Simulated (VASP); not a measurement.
# LaPb3 (Pm-3m) in VASP: single point with r2SCAN

Aim: the single point of LaPb3 with r2SCAN.

Program: VASP 6.6.1. These are calculated values, not measurements. Logs are shortened: lines on timing, memory, paths and dates and some standing lists are left out, and cuts for length are marked.

**1. The structure**

Symmetry: Pm-3m, No. 221, cubic system. Conventional cell: a = 4.879 Å, b = 4.879 Å, c = 4.879 Å, α = 90.00°, β = 90.00°, γ = 90.00°. Around La (site symmetry m-3m) lie 12 Pb at 3.45 Å. Pb (site symmetry 4/mmm) has 4 La at 3.45 Å and 8 Pb at 3.45 Å as nearest neighbours.

**2. Single point, r2SCAN**

The input, POSCAR:

```
LaPb3
1.0
    4.8785170000      0.0000000000      0.0000000000
    0.0000000000      4.8785170000      0.0000000000
    0.0000000000      0.0000000000      4.8785170000
La Pb
1 3
Direct
    0.0000000000      0.0000000000      0.0000000000
    0.0000000000      0.5000000000      0.5000000000
    0.5000000000      0.0000000000      0.5000000000
    0.5000000000      0.5000000000      0.0000000000
```

The input, INCAR.step1:

```
SYSTEM = LaPb3
PREC = Accurate ; ENCUT = 520
ISMEAR = -1 ; SIGMA = 0.1
LREAL = .FALSE. ; LASPH = .TRUE.
NELM = 80 ; NBANDS = 34
GGA = PE ; ALGO = Normal
EDIFF = 1E-4 ; LWAVE = .TRUE.
LCHARG = .FALSE.
```

The input, INCAR.step2:

```
SYSTEM = LaPb3
PREC = Accurate ; ENCUT = 520
EDIFF = 1E-7 ; ISMEAR = -1
SIGMA = 0.1 ; LREAL = .FALSE.
LASPH = .TRUE. ; NELM = 80
ALGO = Normal ; ISIF = 2
LWAVE = .FALSE. ; LCHARG = .FALSE.
METAGGA = R2SCAN ; LMIXTAU = .TRUE.
NBANDS = 34 ; ISTART = 1
```

The input, KPOINTS:

```
regular mesh
0
G
  7 7 7
  0 0 0
```

Potentials or basis: VASP PAW PBE potentials, release 64 (La, Pb_d).

Run with:

```
> cat potpaw_PBE.64/La/POTCAR potpaw_PBE.64/Pb_d/POTCAR > POTCAR
> cp INCAR.step1 INCAR
> mpirun -np 1 vasp_std > vasp.out
> cp INCAR.step2 INCAR
> mpirun -np 1 vasp_std > vasp.out
```

OUTCAR:

```text
SYSTEM = LaPb3
   PREC = Accurate
   ENCUT = 520
   EDIFF = 1E-7
   ISMEAR = -1
   LREAL = .FALSE.
   LASPH = .TRUE.
   NELM = 80
   ISIF = 2
   METAGGA = R2SCAN
   ISTART = 1

 ion  position               nearest neighbor table
   1  0.000  0.000  0.000-   2 3.45   3 3.45   4 3.45   2 3.45   3 3.45   2 3.45   4 3.45   2 3.45
                             3 3.45   4 3.45   3 3.45   4 3.45
   2  0.000  0.500  0.500-   1 3.45   3 3.45   4 3.45   1 3.45   4 3.45   1 3.45   3 3.45   1 3.45
                             3 3.45   4 3.45   4 3.45   3 3.45
   3  0.500  0.000  0.500-   1 3.45   2 3.45   4 3.45   1 3.45   4 3.45   2 3.45   4 3.45   4 3.45
                             1 3.45   2 3.45   1 3.45   2 3.45
   4  0.500  0.500  0.000-   1 3.45   2 3.45   3 3.45   2 3.45   3 3.45   1 3.45   3 3.45   3 3.45
                             1 3.45   2 3.45   2 3.45   1 3.45

  LATTYP: Found a simple cubic cell.
 ALAT       =     4.8785170000

  Lattice vectors:

 A1 = (   4.8785170000,   0.0000000000,   0.0000000000)
 A2 = (   0.0000000000,   4.8785170000,   0.0000000000)
 A3 = (   0.0000000000,   0.0000000000,   4.8785170000)

Analysis of symmetry for initial positions (statically):
=====================================================================
 Subroutine PRICEL returns:
 Original cell was already a primitive cell.

 Routine SETGRP: Setting up the symmetry group for a
 simple cubic supercell.

 Subroutine GETGRP returns: Found 48 space group operations
 (whereof 48 operations were pure point group operations)
 out of a pool of 48 trial point group operations.

The static configuration has the point symmetry O_h .

Analysis of symmetry for dynamics (positions and initial velocities):
=====================================================================
 Subroutine PRICEL returns:
 Original cell was already a primitive cell.

 Routine SETGRP: Setting up the symmetry group for a
 simple cubic supercell.

 Subroutine GETGRP returns: Found 48 space group operations
 (whereof 48 operations were pure point group operations)
 out of a pool of 48 trial point group operations.

The dynamic configuration has the point symmetry O_h .

 Subroutine INISYM returns: Found 48 space group operations
 (whereof 48 operations are pure point group operations),
 and found     1 'primitive' translations

----------------------------------------------------------------------------------------

                                     Primitive cell
[... 89 lines left out ...]
   NELM   =     80;   NELMIN=  2; NELMDL=  0     # of ELM steps
   EDIFF  = 0.1E-06   stopping-criterion for ELM
   LREAL  =      F    real-space projection
   EDIFFG = 0.1E-05   stopping-criterion for IOM
   NSW    =      0    number of steps for IOM
   IBRION =     -1    ionic relax: 0-MD 1-quasi-New 2-CG
   NFREE  =      0    steps in history (QN), initial steepest desc. (CG)
   ISIF   =      2    stress and relaxation
   ISYM   =      2    0-nonsym 1-usesym 2-fastsym
   POTIM  = 0.5000    time-step for ionic-motion
   TEBEG  =    0.0;   TEEND  =   0.0 temperature during run
   PSTRESS=    0.0 pullay stress
   NELECT =      53.0000    total number of electrons
   NUPDOWN=      -1.0000    fix difference up-down
   EMIN   =  10.00;   EMAX   =-10.00  energy-range for DOS
   EFERMI =   0.00;   METHOD = LEGACY
   ISMEAR =    -1;   SIGMA  =   0.10  broadening in eV -4-tet -1-fermi 0-gaus
   EFERMI_NEDOS =   21; number of points for ismear=-14 and -15
   IALGO  =     38    algorithm
   IMIX   =      4    mixing-type and parameters
     AMIX     =   0.40;   BMIX     =  1.00
     AMIX_MAG =   1.60;   BMIX_MAG =  1.00
  volume/ion in A,a.u.               =      29.03       195.88
  Fermi-wavevector in a.u.,A,eV,Ry     =   1.260508  2.382015 21.618033  1.588881
  Thomas-Fermi vector in A             =   2.394014
   LORBIT       =      0    0 simple, 1 ext, 2 COOP (PROOUT), +10 PAW based schemes
   METAGGA = R2SCAN    functional components
   LHFCALC =     F    Hartree Fock is set to
   AEXX    =    0.0000 exact exchange contribution
   IVDW    =     0    specifies the selected vdW correction
   LEPSILON=     F    determine dielectric tensor
   LRPA    =     F    only Hartree local field effects (RPA)
 non-spin polarized calculation
  energy-cutoff  :      520.00
  volume of cell :      116.11
 maximum number of plane-waves:      3138
   NGX = 19   NGY = 19   NGZ = 19

 number of electron      53.0000014 magnetization

 Free energy of the ion-electron system (eV)
  ---------------------------------------------------
  ext. energy  EPLUGINS =         0.00000000
  ---------------------------------------------------
  free energy    TOTEN  =      -200.80956158 eV

  energy without entropy =     -200.75010252  energy(sigma->0) =     -200.77983205

 E-fermi :   8.5580     XC(G=0): -11.2336

 val. band max:        8.5095393674   @ k =   0.1429   0.0000   0.0000
 cond. band min:       8.5623119485   @ k =   0.2857   0.2857   0.1429
 fundamental gap:      0.0527725812
 Fermi energy:         8.5579657233

 k-point     1 :       0.0000    0.0000    0.0000
  band No.  band energies     occupation
      1     -25.7233      2.00000
      2      -9.1940      2.00000
      3      -9.1940      2.00000
      4      -9.1940      2.00000
      5      -9.1721      2.00000
      6      -9.0680      2.00000
[... 729 lines left out ...]
     33      10.7513      0.00000
     34      11.4803      0.00000

------------------------ aborting loop because EDIFF is reached ----------------------------------------

  FORCE on cell =-STRESS in cart. coord.  units (eV):
  Direction    XX          YY          ZZ          XY          YZ          ZX
  --------------------------------------------------------------------------------------
  -------------------------------------------------------------------------------------
  Total        1.7581040      1.7581040      1.7581040      0.0000000     -0.0000000      0.0000000
  in kB       24.2600494     24.2600494     24.2600494      0.0000000     -0.0000000      0.0000000
  external PRESSURE =      24.2600494 kB  Pullay stress =       0.0000000 kB

 VOLUME and BASIS-vectors are now :
 -----------------------------------------------------------------------------
  energy-cutoff  :      520.00
  volume of cell :      116.11
      direct lattice vectors                 reciprocal lattice vectors
     4.878517000  0.000000000  0.000000000     0.204980325  0.000000000  0.000000000
     0.000000000  4.878517000  0.000000000     0.000000000  0.204980325  0.000000000
     0.000000000  0.000000000  4.878517000     0.000000000  0.000000000  0.204980325

 POSITION                                       TOTAL-FORCE (eV/Angst)
 -----------------------------------------------------------------------------------
      0.00000      0.00000      0.00000         0.000000      0.000000      0.000000
      0.00000      2.43926      2.43926         0.000000      0.000000      0.000000
      2.43926      0.00000      2.43926         0.000000      0.000000      0.000000
      2.43926      2.43926      0.00000         0.000000      0.000000      0.000000
 -----------------------------------------------------------------------------------
    total drift:                               -0.000000      0.000000      0.000000

  FREE ENERGIE OF THE ION-ELECTRON SYSTEM (eV)
  ---------------------------------------------------
  free  energy   TOTEN  =      -200.8095615793 eV

  energy  without entropy=     -200.7501025199  energy(sigma->0) =     -200.77983205
```

OUTCAR.step1:

```text
SYSTEM = LaPb3
   PREC = Accurate
   ENCUT = 520
   ISMEAR = -1
   LREAL = .FALSE.
   LASPH = .TRUE.
[... 965 lines left out ...]
      0.00000      2.43926      2.43926         0.000000      0.000000      0.000000
      2.43926      0.00000      2.43926         0.000000      0.000000      0.000000
      2.43926      2.43926      0.00000         0.000000      0.000000      0.000000
 -----------------------------------------------------------------------------------
    total drift:                                0.000000      0.000000      0.000000

  FREE ENERGIE OF THE ION-ELECTRON SYSTEM (eV)
  ---------------------------------------------------
  free  energy   TOTEN  =       -17.3458432567 eV

  energy  without entropy=      -17.2823744822  energy(sigma->0) =      -17.31410887
```

OSZICAR.step1:

```text
N       E                     dE             d eps       ncg     rms          rms(c)
DAV:   1     0.630900968342E+03    0.63090E+03   -0.23175E+04  1392   0.220E+03
DAV:   2     0.854015548573E+02   -0.54550E+03   -0.52457E+03  1376   0.444E+02
DAV:   3    -0.999278406601E+01   -0.95394E+02   -0.93100E+02  1586   0.229E+02
DAV:   4    -0.172865230732E+02   -0.72937E+01   -0.71088E+01  2182   0.677E+01
DAV:   5    -0.176905302461E+02   -0.40401E+00   -0.40209E+00  2522   0.126E+01    0.322E+00
DAV:   6    -0.173676349922E+02    0.32290E+00   -0.23586E+00  2160   0.137E+01    0.193E+00
DAV:   7    -0.173494441454E+02    0.18191E-01   -0.17675E-01  2190   0.353E+00    0.119E+00
DAV:   8    -0.173472652907E+02    0.21789E-02   -0.12380E-01  2100   0.246E+00    0.273E-01
DAV:   9    -0.173456695797E+02    0.15957E-02   -0.23481E-02  2230   0.193E+00    0.164E-01
DAV:  10    -0.173460545450E+02   -0.38497E-03   -0.36246E-03  2070   0.530E-01    0.591E-02
DAV:  11    -0.173458417195E+02    0.21283E-03   -0.10275E-03  1940   0.337E-01    0.171E-02
DAV:  12    -0.173458432567E+02   -0.15371E-05   -0.10304E-04  1318   0.988E-02
   1 F= -.17345843E+02 E0= -.17314109E+02  d E =-.634688E-01
```

It took 4 min on 1 thread of Intel Xeon 6975P-C (Granite Rapids), shared host; peak memory 0.27 GiB.

Results:

```yaml
Free_energy: -200.8096 eV
Pressure: 2.4 GPa
Band_gap_on_the_k_mesh: none (metal or under the smearing width)
```

Levels at points of the mesh, in eV from the Fermi level:
| k point | band 24 | band 25 | band 26 | band 27 | band 28 | band 29 |
| --- | --- | --- | --- | --- | --- | --- |
| (0.00, 0.00, 0.00) | -2.65 | -2.65 | 0.87 | 0.87 | 0.87 | 1.80 |

Caveat: the PAW data sets were made with another functional, which shifts forces and pressure a little. The run has no spin-orbit coupling, so splittings on La, Pb are missing.
